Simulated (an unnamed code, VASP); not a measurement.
# InP: VASP beside the unnamed code, part 2 of 2

Wanted: the spread between two codes on one cell, functional and k mesh. The structure shown is the end of the unnamed-code relaxation below.

VASP 6.6.1 and the unnamed code.

So far. Step 3 (VASP: single point, PBE, pair 1): The run ends at a pressure of 0.46 GPa.

### 6. VASP: single point, PBE, pair 2 (continued)

Level of this step: PBE; plane waves and PAW (P, In_d) (VASP).

Numbers of over 12 decimals in the logs are rounded to 6 here.

Parts of OUTCAR (step 6):

```text
  Total       -0.0201603     -0.0201603      0.1590540      0.0000000     -0.0000000      0.0000000
  in kB       -0.6121825     -0.6121825      4.8297981      0.0000000     -0.0000000      0.0000000
  external PRESSURE =       1.2018110 kB  Pullay stress =       0.0000000 kB

 POSITION                                       TOTAL-FORCE (eV/Angst)
 -----------------------------------------------------------------------------------
      4.48563      4.48563      4.42509         0.000000      0.000000      0.000000
      0.00000      0.00000      0.00000        -0.000000     -0.000000      0.000000
 -----------------------------------------------------------------------------------
    total drift:                                0.000000      0.000000     -0.000000

  FREE ENERGIE OF THE ION-ELECTRON SYSTEM (eV)
  ---------------------------------------------------
  free  energy   TOTEN  =        -8.4077402021 eV

  energy  without entropy=       -8.4077402021  energy(sigma->0) =       -8.40774020

[... 1 part as in an earlier step ...]

[... 2 further parts left out ...]
[key lines of the parts left out:]
E-fermi :   4.9325
```

The run ends at a pressure of 0.12 GPa.

### 7. Differences

The two programs side by side:

```csv
quantity,unnamed code,VASP,difference
pressure (GPa),0.18,0.12,+0.06
gap on the k mesh (eV),0.416,0.414,+0.002
```

A gap on the mesh is an upper bound, since the band edges may lie between its points.

### 8. The unnamed code: relaxation, PBE

This run makes the geometry at which the two programs are then compared. The cell compared in this pair holds 52.60 Å³, against 52.76 Å³ for the pair before.

The structure compared here is the end of the unnamed-code relaxation.

input.yaml

```yaml
crystal:
  lattice:
    - [0.0, 2.9904228921, 2.9202626459]
    - [2.9904228921, 0.0, 2.9202626459]
    - [2.9904228921, 2.9904228921, 0.0]
  atoms:
    - { symbol: P, position: [0.75, 0.75, 0.75] }
    - { symbol: In, position: [0.0, 0.0, 0.0] }
  conventional_axes: [[-1, 1, 1], [1, -1, 1], [1, 1, -1]]
kpoints:
  mp_grid: { grid: [20, 20, 20] }
hamiltonian:
  xc: pbe
  pseudopotentials: { kind: paw, paw: { folder: soft_1 } }
scf:
  occupations: { method: gaussian, width: 0.02 }
output:
  forces: true
  stress: true
  eigenvalues: true
relax:
  adjacent_minimum: "off"
  f_tol: 0.001
  max_steps: 60
  cell: { stress_tol: 0.01, fix: [c, angles] }
```

Command:

```sh
dft run input.yaml --threads 4 --pin off --max-ram 10240MiB --backend cpu --events-out ev --progress --plain --runs-dir out
```

The program printed:

```text
[...]
Crystal: 2 atoms, lattice volume = 52.230 Å³
Basis set: ecut = 420 eV, 989 PW (Γ), exchange–correlation on 60×60×60 points (8 copies of the dense FFT grid, shifted against one another)
Bands: 13, of which v1, the nominal top of the filled ones, is band 9 counted from 1 (8 counted from 0)
Symmetry: 8 space group operations
[...]
k-points: 641 of 8000 (time reversal used)
[...]
k-point 640: bands = [... 5 lower, -2.4982, 1.0281, 4.2102, 4.2102, 8.2302, 8.5899, 15.5824, 15.7612]
--- Relaxed structure (3 steps of the walk, 3 accepted, 1 SCFs on fresh bases) ---
[...]
cell:  # Å, volume = 52.6027 Å³
    - [0, 3.001085, 2.9202626459]
    - [3.001085, 0, 2.9202626459]
    - [3.001085, 3.001085, 0]
  atoms:
    - { symbol: P, position: [0.75, 0.75, 0.75] }
    - { symbol: In, position: [0, 0, 0] }
[key lines of the parts left out:]
SCF converged after 6 iterations
Free energy (F): -6354.073371 eV
Fermi energy:    6.755036 eV
P = ⅓ Tr σ = 0.3532 GPa (3.532 kbar)
```

Elapsed: 51 s, on 4 threads of Arm Neoverse V1, shared host; peak memory 0.82 GiB.

### 9. VASP: single point, PBE, pair 3

The same cell, functional, mesh and smearing now go to VASP, with its own data sets.

INCAR

```
SYSTEM = InP
PREC = Accurate
ENCUT = 500
EDIFF = 1E-06
NELM = 120
ISMEAR = 0
SIGMA = 0.02
LREAL = .FALSE.
ALGO = Normal
GGA = PE
NBANDS = 15
LORBIT = 11
LWAVE = .FALSE.
LCHARG = .FALSE.
ISIF = 2
LASPH = .TRUE.
GGA_COMPAT = .FALSE.
EFERMI = MIDGAP
KPAR = 2
```

POSCAR

```
InP
1.0
    0.0000000000      3.0010847136      2.9202626459
    3.0010847136      0.0000000000      2.9202626459
    3.0010847136      3.0010847136      0.0000000000
P In
1 1
Direct
    0.7500000000      0.7500000000      0.7500000000
    0.0000000000      0.0000000000      0.0000000000
```

KPOINTS

```
Automatic mesh
0
Gamma
20 20 20
0 0 0
```

The projector-augmented-wave data sets are P and In_d (PBE family, release 64).

Command:

```sh
mpirun -np 2 vasp_std
```

The program printed:

```text
[... set-up lines as in an earlier step ...]
 entering main loop
       N       E                     dE             d eps       ncg     rms          rms(c)
DAV:   1     0.110992015767E+03    0.11099E+03   -0.82865E+03 19344   0.128E+03
DAV:   2    -0.114660315282E+01   -0.11214E+03   -0.10767E+03 20938   0.302E+02
DAV:   3    -0.859763583861E+01   -0.74510E+01   -0.74087E+01 24991   0.786E+01
DAV:   4    -0.879816949147E+01   -0.20053E+00   -0.20045E+00 24419   0.142E+01
[...]
DAV:  11    -0.840507111989E+01   -0.68873E-04   -0.70307E-05 22940   0.659E-02    0.175E-02
DAV:  12    -0.840507522120E+01   -0.41013E-05   -0.14317E-05 26258   0.567E-02    0.150E-02
DAV:  13    -0.840507553998E+01   -0.31877E-06   -0.94443E-07 17371   0.699E-03
   1 F= -.84050755E+01 E0= -.84050755E+01  d E =-.203902E-46
```

Hardware: 2 MPI ranks of Intel Xeon Platinum 8488C (Sapphire Rapids), shared host.

OUTCAR, selected parts (step 9):

```text
  Total       -0.0205675     -0.0205675      0.3280340      0.0000000      0.0000000      0.0000000
  in kB       -0.6264474     -0.6264474      9.9912781      0.0000000      0.0000000      0.0000000
  external PRESSURE =       2.9127944 kB  Pullay stress =       0.0000000 kB

 POSITION                                       TOTAL-FORCE (eV/Angst)
 -----------------------------------------------------------------------------------
      4.50163      4.50163      4.38039        -0.000000     -0.000000      0.000000
      0.00000      0.00000      0.00000         0.000000      0.000000     -0.000000
 -----------------------------------------------------------------------------------
    total drift:                                0.000000      0.000000      0.000000

  FREE ENERGIE OF THE ION-ELECTRON SYSTEM (eV)
  ---------------------------------------------------
  free  energy   TOTEN  =        -8.4050755400 eV

  energy  without entropy=       -8.4050755400  energy(sigma->0) =       -8.40507554

[... 1 part as in an earlier step ...]

[... 2 further parts left out ...]
[key lines of the parts left out:]
E-fermi :   4.9901
```

The run ends at a pressure of 0.29 GPa.

### 10. Comparison

Compared:

```csv
quantity,unnamed code,VASP,difference
pressure (GPa),0.35,0.29,+0.06
gap on the k mesh (eV),0.391,0.389,+0.002
```

A gap on the mesh is an upper bound, since the band edges may lie between its points.

### 11. What came out

| Property | Result |
| --- | --- |
| difference in gap on the k mesh (single point, PBE, pair 1) | 0.0015 eV |
| difference in gap on the k mesh (single point, PBE, pair 2) | 0.0017 eV |
| difference in gap on the k mesh (single point, PBE, pair 3) | 0.0016 eV |

In words: The difference in gap on the k mesh is 0.0017 eV (single point, PBE, pair 2), within the 0.08 eV picked in this series as the mark of a large difference. 6 further pairs of this series are not shown here. How closely two codes agree says nothing of how well the functional describes the real material.

[Lines on the potential files, build, host, timing and source positions are cut from VASP's logs without a mark.]

[Logs are printed without paths, hosts, clocks, repeated set-up lines and the standing remarks that a program may print on its own settings, such as how far it seeks lower states.]

[Hosts, paths, dates, database ids (printed as entryN), source tags and the programs' standing remarks are cut or masked in the printed files.]

[VASP runs that did not converge can be left out without a line of their own.]
